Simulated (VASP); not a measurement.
# Bi2Pd (Urvantsevite): cell size against the level of theory, part 2 of 3

Which functional gives the lattice of Bi2Pd (Urvantsevite) as experiment finds it, and is a dearer one worth its cost? LASPH is on for some levels and off for others; the table marks which. The start is a cell from a database of measured crystal structures.

VASP 6.6.1, plane waves and PAW; the level of theory is named at each step.

So far. Step 2 (Relaxation with LDA): It ends with a largest force of 0.008 eV/Å and a pressure of 0.05 GPa. The volume lies -3.4 % from that of the database's start, which holds the thermal and zero-point expansion of its experiment. LDA is known to overbind. The conventional cell has a = 3.336 and c = 12.737 Å.

### Step 3. Relaxation with PBEsol

This step: PBEsol; plane waves and PAW (Bi_d, Pd) (VASP 6.6.1).

PBEsol restores the gradient expansion of exchange and is tuned for the cells of solids.

File INCAR:

```
SYSTEM = Bi2Pd
PREC = Accurate
ENCUT = 520
EDIFF = 1E-06
NELM = 100
ISMEAR = -1
SIGMA = 0.05
LREAL = .FALSE.
ALGO = Normal
GGA = PS
NBANDS = 26
LORBIT = 11
LWAVE = .FALSE.
LCHARG = .FALSE.
KPAR = 4
IBRION = 2
NSW = 60
ISIF = 3
EDIFFG = -0.01
```

File POSCAR:

```
Bi2Pd
1.0
   -1.6810000000      1.6810000000      6.4915000000
    1.6810000000     -1.6810000000      6.4915000000
    1.6810000000      1.6810000000     -6.4915000000
Bi Pd
2 1
Direct
    0.3630000000      0.3630000000      0.0000000000
    0.6370000000      0.6370000000      0.0000000000
    0.0000000000      0.0000000000      0.0000000000
```

File KPOINTS:

```
Automatic mesh
0
Gamma
9 9 9
0 0 0
```

PAW data sets: Bi_d and Pd (PBE family, release 64).

Launch:

```console
> mpirun -np 4 vasp_std
```

Log:

```text
[banner, memory and clock lines left out]
running    4 mpi-ranks, on    1 nodes
 distrk:  each k-point on    1 cores,    4 groups
 distr:  one band on    1 cores,    1 groups

 POSCAR found type information on POSCAR BiPd
 POSCAR found :  2 types and       3 ions
 [... a notice as in an earlier step ...]

 LDA part: xc-table for (Slater+PW92), standard interpolation
 POSCAR, INCAR and KPOINTS ok, starting setup
 FFT: planning ... GRIDC
 FFT: planning ... GRID_SOFT
 FFT: planning ... GRID
 WAVECAR not read
 entering main loop
       N       E                     dE             d eps       ncg     rms          rms(c)
DAV:   1     0.412414731666E+03    0.41241E+03   -0.20801E+04  3908   0.190E+03
DAV:   2     0.210935048053E+02   -0.39132E+03   -0.38320E+03  3950   0.487E+02
DAV:   3    -0.142478143959E+02   -0.35341E+02   -0.34793E+02  4768   0.159E+02
DAV:   4    -0.154378385903E+02   -0.11900E+01   -0.11872E+01  4716   0.301E+01
DAV:   5    -0.154899286540E+02   -0.52090E-01   -0.52086E-01  5408   0.579E+00    0.442E+00
DAV:   6    -0.153067062509E+02    0.18322E+00   -0.31901E-01  4364   0.449E+00    0.224E+00
DAV:   7    -0.152702062486E+02    0.36500E-01   -0.16020E-01  4570   0.298E+00    0.871E-01
DAV:   8    -0.152630428989E+02    0.71633E-02   -0.55307E-02  4100   0.152E+00    0.380E-01
DAV:   9    -0.152621700491E+02    0.87285E-03   -0.58369E-03  5082   0.655E-01    0.715E-02
DAV:  10    -0.152621010806E+02    0.68968E-04   -0.57485E-04  4246   0.182E-01    0.295E-02
DAV:  11    -0.152621010964E+02   -0.15719E-07   -0.77899E-05  5292   0.658E-02    0.602E-03
DAV:  12    -0.152621003477E+02    0.74865E-06   -0.51011E-06  3862   0.195E-02
   1 F= -.15262100E+02 E0= -.15255422E+02  d E =-.152621E+02
 curvature:   0.00 expect dE= 0.000E+00 dE for cont linesearch  0.000E+00
 trial: gam= 0.00000 g(F)=  0.204E-02 g(S)=  0.175E-01 ort = 0.000E+00 (trialstep = 0.100E+01)
 search vector abs. value=  0.195E-01
 bond charge predicted
       N       E                     dE             d eps       ncg     rms          rms(c)
DAV:   1    -0.157012108507E+02   -0.43911E+00   -0.10633E+01  4240   0.400E+01    0.404E+00
DAV:   2    -0.153748912860E+02    0.32632E+00   -0.21573E+00  4174   0.140E+01    0.201E+00
DAV:   3    -0.152772456613E+02    0.97646E-01   -0.36226E-01  4452   0.608E+00    0.731E-01
DAV:   4    -0.152627832089E+02    0.14462E-01   -0.92845E-02  5366   0.338E+00    0.155E-01
DAV:   5    -0.152626633896E+02    0.11982E-03   -0.47808E-03  4302   0.617E-01    0.943E-02
DAV:   6    -0.152628176299E+02   -0.15424E-03   -0.13241E-03  4650   0.238E-01    0.283E-02
DAV:   7    -0.152628404279E+02   -0.22798E-04   -0.17204E-04  5204   0.135E-01    0.178E-02
DAV:   8    -0.152628331421E+02    0.72858E-05   -0.24972E-05  4478   0.503E-02    0.253E-03
DAV:   9    -0.152628332302E+02   -0.88090E-07   -0.13059E-06  2566   0.858E-03
   2 F= -.15262833E+02 E0= -.15256363E+02  d E =-.732882E-03
[...]
3 F= -.15267333E+02 E0= -.15260756E+02  d E =-.523272E-02
[...]
4 F= -.15267922E+02 E0= -.15261406E+02  d E =-.589379E-03
 trial-energy change:   -0.000589  1 .order   -0.000599   -0.000723   -0.000474
 step:   2.6273(harm=  2.6273)  dis= 0.00492  next Energy=   -15.268383 (dE=-0.105E-02)
 bond charge predicted
       N       E                     dE             d eps       ncg     rms          rms(c)
DAV:   1    -0.152766763763E+02   -0.87530E-02   -0.53365E-01  4338   0.528E+00    0.474E-01
DAV:   2    -0.152712187552E+02    0.54576E-02   -0.19508E-02  4608   0.143E+00    0.279E-01
DAV:   3    -0.152683540780E+02    0.28647E-02   -0.67928E-03  5560   0.908E-01    0.699E-02
DAV:   4    -0.152683516526E+02    0.24253E-05   -0.15590E-03  4244   0.349E-01    0.359E-02
DAV:   5    -0.152683371556E+02    0.14497E-04   -0.12578E-04  4954   0.107E-01    0.145E-02
DAV:   6    -0.152683344364E+02    0.27191E-05   -0.91867E-06  4580   0.402E-02    0.465E-03
DAV:   7    -0.152683344548E+02   -0.18383E-07   -0.17954E-06  2362   0.116E-02
   5 F= -.15268334E+02 E0= -.15261947E+02  d E =-.100138E-02
 curvature:  -1.37 expect dE=-0.107E-04 dE for cont linesearch -0.284E-05
 trial: gam= 0.00000 g(F)=  0.546E-05 g(S)=  0.234E-05 ort =-0.415E-04 (trialstep = 0.125E+01)
 search vector abs. value=  0.780E-05
 reached required accuracy - stopping structural energy minimisation
```

Run time: 4.9 min. Hardware: 4 MPI ranks of AMD EPYC 9R14 (Zen 4), shared host; peak memory 1.9 GiB; 20 min of CPU time.

Parts of OUTCAR (step 3):

```text
The static configuration has the point symmetry D_4h.

 Found     75 irreducible k-points:

   NELECT =      40.0000    total number of electrons

 E-fermi :   9.1985

 k-point     1 :       0.0000    0.0000    0.0000
  band No.  band energies     occupation
    ...
     14       5.2002      2.00000
     15       5.9261      2.00000
     16       5.9261      2.00000
     17       6.3686      2.00000
     18       6.5358      2.00000
     19      11.0261      0.00000
     20      11.5681      0.00000
     21      11.5681      0.00000
     22      12.3291      0.00000
     23      12.3291      0.00000
    ...

 k-point     2 :       0.1111   -0.0000    0.0000
  band No.  band energies     occupation
    ...
     14       5.2291      2.00000
     15       5.8453      2.00000
     16       5.9721      2.00000
     17       6.3728      2.00000
     18       6.4301      2.00000
     19       9.7310      0.00005
     20      10.2596      0.00000
     21      11.7613      0.00000
     22      11.9441      0.00000
     23      12.5072      0.00000
    ...

  Total        0.0040162      0.0040162      0.0106486      0.0000000      0.0000000     -0.0000000
  in kB        0.0888562      0.0888562      0.2355948      0.0000000      0.0000000     -0.0000000
  external PRESSURE =       0.1377690 kB  Pullay stress =       0.0000000 kB

  energy-cutoff  :      520.00
  volume of cell :       72.42
      direct lattice vectors                 reciprocal lattice vectors
    -1.680801854  1.680801854  6.408295207     0.000000000  0.297477064  0.078023871
     1.680801854 -1.680801854  6.408295207     0.297477064  0.000000000  0.078023871
     1.680801854  1.680801854 -6.408295207     0.297477064  0.297477064  0.000000000

 POSITION                                       TOTAL-FORCE (eV/Angst)
 -----------------------------------------------------------------------------------
      0.00000      0.00000      4.66092         0.000000      0.000000     -0.007524
      0.00000      0.00000      8.15567        -0.000000     -0.000000      0.007524
      0.00000      0.00000      0.00000         0.000000      0.000000      0.000000
 -----------------------------------------------------------------------------------
    total drift:                                0.000000      0.000000     -0.000000

  FREE ENERGIE OF THE ION-ELECTRON SYSTEM (eV)
  ---------------------------------------------------
  free  energy   TOTEN  =       -15.2683344548 eV

  energy  without entropy=      -15.2555603365  energy(sigma->0) =      -15.26194740

 total charge
# of ion       s       p       d       tot
------------------------------------------
    1        1.542   1.295   9.938  12.776
    2        1.542   1.295   9.938  12.776
    3        0.408   0.396   8.615   9.418
--------------------------------------------------
tot          3.492   2.986  28.491  34.969

[... 8 parts as in an earlier step ...]

[... 5 further parts left out ...]
```

CONTCAR:

```
Bi2Pd
   1.00000000000000
    -1.6808018541888803    1.6808018541888803    6.4082952067092975
     1.6808018541888803   -1.6808018541888803    6.4082952067092975
     1.6808018541888803    1.6808018541888803   -6.4082952067092975
  Bi              Pd
     2     1
Direct
     0.3636630342597804    0.3636630342597804    0.0000000000000000
     0.6363369657402197    0.6363369657402197    0.0000000000000000
     0.0000000000000000    0.0000000000000000    0.0000000000000000
```

The PAW data sets were made with PBE, which is usual practice but a small mismatch for other functionals.

The steps of the relaxation:

```tsv
step	energy less that of the first step (eV)	largest force (eV/Å)	pressure (GPa)	volume (Å³)
1	0.0000	0.1456	-1.29	73.37
2	-0.0007	0.0798	1.47	71.31
3	-0.0052	0.0325	0.09	72.28
4	-0.0058	0.0186	0.09	72.33
5	-0.0062	0.0075	0.01	72.42
```

```tsv
conventional cell, symmetrised	before	after	change
a (Å)	3.362	3.362	-0.0 %
b (Å)	3.362	3.362	-0.0 %
c (Å)	12.983	12.817	-1.3 %
volume (Å³/atom)	24.46	24.14	-1.3 %
```

Final coordinates:

```cif
data_structure
_symmetry_space_group_name_H-M 'P 1'
_symmetry_Int_Tables_number 1
_cell_length_a 6.8349
_cell_length_b 6.8349
_cell_length_c 6.8349
_cell_angle_alpha 151.528
_cell_angle_beta 151.528
_cell_angle_gamma 40.702
_cell_volume 72.42
loop_
_atom_site_label
_atom_site_type_symbol
_atom_site_fract_x
_atom_site_fract_y
_atom_site_fract_z
_atom_site_occupancy
Bi1 Bi 0.36366 0.36366 0.00000 1
Bi2 Bi 0.63634 0.63634 0.00000 1
Pd3 Pd 0.00000 0.00000 0.00000 1
```

This step gave:

```yaml
free_energy_toten: -15.27 eV
energy_at_zero_smearing: -15.26 eV
fermi_energy: 9.198 eV
pressure: 0.01378 GPa
scf_cycles_over_all_ionic_steps: 42
```

It ends at 24.14 Å³/atom, -1.3 % from the start, with 0.01 GPa left. The conventional cell has a = 3.362 and c = 12.817 Å.

### Step 4. Relaxation with r2SCAN

This step: r2SCAN; plane waves and PAW (Bi_d, Pd) (VASP 6.6.1).

r2SCAN adds the kinetic-energy density, costs more than a GGA and is run with LASPH.

INCAR: that of step 3 with these lines changed.

```diff
@@ -9,3 +9,4 @@
 ALGO = Normal
-GGA = PS
+METAGGA = R2SCAN
+LASPH = .TRUE.
 NBANDS = 26
```

POSCAR is that of step 3.

KPOINTS is that of step 3.

Launch:

```console
> mpirun -np 4 vasp_std
```

Log:

```text
[banner, memory and clock lines left out]
running    4 mpi-ranks, on    1 nodes
[...]
[... a notice as in an earlier step ...]

 LDA part: xc-table for (None), standard interpolation
 POSCAR, INCAR and KPOINTS ok, starting setup
[...]
entering main loop
       N       E                     dE             d eps       ncg     rms          rms(c)
DAV:   1     0.291621182637E+03    0.29162E+03   -0.21306E+04  3900   0.195E+03
DAV:   2    -0.112178463786E+03   -0.40380E+03   -0.39542E+03  3964   0.499E+02
DAV:   3    -0.149023638576E+03   -0.36845E+02   -0.36281E+02  4750   0.165E+02
DAV:   4    -0.150345950893E+03   -0.13223E+01   -0.13195E+01  4858   0.317E+01
[...]
DAV:  12    -0.140381951245E+03   -0.53837E-05   -0.57960E-05  4470   0.504E-02    0.154E-02
DAV:  13    -0.140381951152E+03    0.93320E-07   -0.14115E-05  4366   0.312E-02    0.469E-03
DAV:  14    -0.140381950632E+03    0.51911E-06   -0.29842E-06  3264   0.119E-02
   1 F= -.14038195E+03 E0= -.14037557E+03  d E =-.140382E+03
[... from here on, the cycles between the ionic steps are left out ...]
   2 F= -.14038820E+03 E0= -.14038189E+03  d E =-.625427E-02
   3 F= -.14038973E+03 E0= -.14038340E+03  d E =-.778077E-02
   4 F= -.14039548E+03 E0= -.14038947E+03  d E =-.574530E-02
   5 F= -.14040095E+03 E0= -.14039571E+03  d E =-.112201E-01
   6 F= -.14040196E+03 E0= -.14039677E+03  d E =-.100469E-02
[...]
hard stop encountered!  aborting job ...
[...]
|     The electronic self-consistency was not achieved in the given           |
[...]
soft stop encountered!  aborting job ...
   7 F= -.14040227E+03 E0= -.14039710E+03  d E =-.103352E-01
 deleting file STOPCAR
```

It took 31 min on 4 MPI ranks; peak memory 2 GiB.

The run was stopped at its time limit, by a STOPCAR file.

By then 6 ionic steps had been finished.

More ranks or a longer limit would be the way on, or going on from the last geometry.

### Step 5. Relaxation with r2SCAN + rVV10

This step: r2SCAN with rVV10; plane waves and PAW (Bi_d, Pd) (VASP 6.6.1).

LUSE_VDW switches on a nonlocal correlation term for dispersion.

INCAR: that of step 4 with these lines changed.

```diff
@@ -10,2 +10,6 @@
 METAGGA = R2SCAN
+LUSE_VDW = .TRUE.
+IVDW_NL = 2
+BPARAM = 11.95
+CPARAM = 0.0093
 LASPH = .TRUE.
```

POSCAR is that of step 4.

KPOINTS is that of step 4.

Launch:

```console
> mpirun -np 4 vasp_std
```

Log:

```text
[banner, memory and clock lines left out]
running    4 mpi-ranks, on    1 nodes
[...]
|                                                                             |
|               ----> ADVICE to this user running VASP <----                  |
|                                                                             |
|     You have switched on vdW-DFT.                                           |
|     This routine was written and supplied by Jiri Klimes. We recommend      |
|     that you carefully read and cite the following publications:            |
|       J. Klimes, D.R. Bowler, A. Michelides                                 |
|          J. Phys.: Cond Matt. 22 022201 (2010)                              |
|       J. Klimes, D.R. Bowler, A. Michelides                                 |
|          Phys. Rev. B. 83, 195131 (2011)                                    |
|     and references therein.                                                 |
|                                                                             |

 [... a notice as in an earlier step ...]

 LDA part: xc-table for (None), standard interpolation
 POSCAR, INCAR and KPOINTS ok, starting setup
[...]
entering main loop
       N       E                     dE             d eps       ncg     rms          rms(c)
Total rVV10 correction in eV:      1.0306542    46.2803318
Total rVV10 correction in eV:      1.0306542    46.2803318
Total rVV10 correction in eV:      1.0306542    46.2803318
Total rVV10 correction in eV:      1.0306542    46.2803318
DAV:   1     0.292250892288E+03    0.29225E+03   -0.21294E+04  3900   0.195E+03
DAV:   2    -0.111271490986E+03   -0.40352E+03   -0.39515E+03  3964   0.499E+02
DAV:   3    -0.148035826430E+03   -0.36764E+02   -0.36199E+02  4750   0.164E+02
DAV:   4    -0.149354652097E+03   -0.13188E+01   -0.13160E+01  4858   0.317E+01
DAV:   5    -0.149408987715E+03   -0.54336E-01   -0.54329E-01  5430   0.588E+00    0.506E+00
Total rVV10 correction in eV:      1.0168045    46.2803316
Total rVV10 correction in eV:      1.0168045    46.2803316
Total rVV10 correction in eV:      1.0168045    46.2803316
Total rVV10 correction in eV:      1.0168045    46.2803316
DAV:   6    -0.139467528962E+03    0.99415E+01   -0.45967E+00  4156   0.258E+01    0.345E+00
Total rVV10 correction in eV:      1.0190421    46.2803316
Total rVV10 correction in eV:      1.0190421    46.2803316
Total rVV10 correction in eV:      1.0190421    46.2803316
Total rVV10 correction in eV:      1.0190421    46.2803316
DAV:   7    -0.139358646634E+03    0.10888E+00   -0.43365E-01  4138   0.486E+00    0.160E+00
Total rVV10 correction in eV:      1.0172382    46.2803316
Total rVV10 correction in eV:      1.0172382    46.2803316
Total rVV10 correction in eV:      1.0172382    46.2803316
Total rVV10 correction in eV:      1.0172382    46.2803316
[...]
Total rVV10 correction in eV:      1.0150211    46.2803316
Total rVV10 correction in eV:      1.0150211    46.2803316
Total rVV10 correction in eV:      1.0150211    46.2803316
Total rVV10 correction in eV:      1.0150211    46.2803316
DAV:   9    -0.139366200618E+03    0.52426E-05   -0.25664E-02  4734   0.143E+00    0.154E-01
Total rVV10 correction in eV:      1.0150996    46.2803316
Total rVV10 correction in eV:      1.0150996    46.2803316
Total rVV10 correction in eV:      1.0150996    46.2803316
Total rVV10 correction in eV:      1.0150996    46.2803316
DAV:  10    -0.139366497173E+03   -0.29655E-03   -0.31676E-03  4662   0.552E-01    0.810E-02
Total rVV10 correction in eV:      1.0148050    46.2803316
Total rVV10 correction in eV:      1.0148050    46.2803316
Total rVV10 correction in eV:      1.0148050    46.2803316
Total rVV10 correction in eV:      1.0148050    46.2803316
DAV:  11    -0.139366447272E+03    0.49901E-04   -0.90627E-04  4084   0.270E-01    0.174E-02
Total rVV10 correction in eV:      1.0148382    46.2803316
Total rVV10 correction in eV:      1.0148382    46.2803316
Total rVV10 correction in eV:      1.0148382    46.2803316
Total rVV10 correction in eV:      1.0148382    46.2803316
DAV:  12    -0.139366453709E+03   -0.64374E-05   -0.59505E-05  4520   0.508E-02    0.142E-02
Total rVV10 correction in eV:      1.0148774    46.2803316
Total rVV10 correction in eV:      1.0148774    46.2803316
Total rVV10 correction in eV:      1.0148774    46.2803316
Total rVV10 correction in eV:      1.0148774    46.2803316
DAV:  13    -0.139366453853E+03   -0.14404E-06   -0.11889E-05  4078   0.285E-02    0.488E-03
Total rVV10 correction in eV:      1.0148880    46.2803316
Total rVV10 correction in eV:      1.0148880    46.2803316
Total rVV10 correction in eV:      1.0148880    46.2803316
Total rVV10 correction in eV:      1.0148880    46.2803316
DAV:  14    -0.139366453214E+03    0.63862E-06   -0.31289E-06  3234   0.129E-02
Total rVV10 correction in eV:      1.0148945    46.2803316
Total rVV10 correction in eV:      1.0148945    46.2803316
Total rVV10 correction in eV:      1.0148945    46.2803316
Total rVV10 correction in eV:      1.0148945    46.2803316
Total rVV10 correction in eV:      1.0148916    46.2803316
Total rVV10 correction in eV:      1.0148916    46.2803316
Total rVV10 correction in eV:      1.0148916    46.2803316
Total rVV10 correction in eV:      1.0148916    46.2803316
   1 F= -.13936645E+03 E0= -.13936006E+03  d E =-.139366E+03
[... from here on, the cycles between the ionic steps are left out ...]
   2 F= -.13936934E+03 E0= -.13936313E+03  d E =-.288570E-02
   3 F= -.13937181E+03 E0= -.13936600E+03  d E =-.535203E-02
   4 F= -.13937243E+03 E0= -.13936689E+03  d E =-.623664E-03
 trial-energy change:   -0.000624  1 .order   -0.000583   -0.002744    0.001578
 step:   0.6255(harm=  0.6130)  dis= 0.00631  next Energy=  -139.372705 (dE=-0.900E-03)
[...]
N       E                     dE             d eps       ncg     rms          rms(c)
Total rVV10 correction in eV:      1.0199936    46.2803320
Total rVV10 correction in eV:      1.0199936    46.2803320
Total rVV10 correction in eV:      1.0199936    46.2803320
Total rVV10 correction in eV:      1.0199936    46.2803320
DAV:   1    -0.139374437129E+03   -0.20074E-02   -0.22637E-01  5884   0.383E+00    0.298E-01
 hard stop encountered!  aborting job ...
 [... a notice as in an earlier step ...]

 soft stop encountered!  aborting job ...
```

It took 31 min on 4 MPI ranks.

The run was stopped at its time limit, by a STOPCAR file.

By then 4 ionic steps had been finished.

More ranks or a longer limit would be the way on, or going on from the last geometry.

[end of part 2 of 3]

[Lines on the potential files, build, host, timing and source positions are cut from VASP's logs without a mark.]

[Logs are printed without paths, hosts, clocks, repeated set-up lines and the standing remarks that a program may print on its own settings, such as how far it seeks lower states.]

[Hosts, paths, dates, database ids (printed as entryN), source tags and the programs' standing remarks are cut or masked in the printed files.]

[A measured line is paired with the nearest computed mode of its activity, which favours agreement.]

[In band tables of VASP the shares of atoms and orbitals are scaled to a sum of 1 inside the atoms' spheres.]
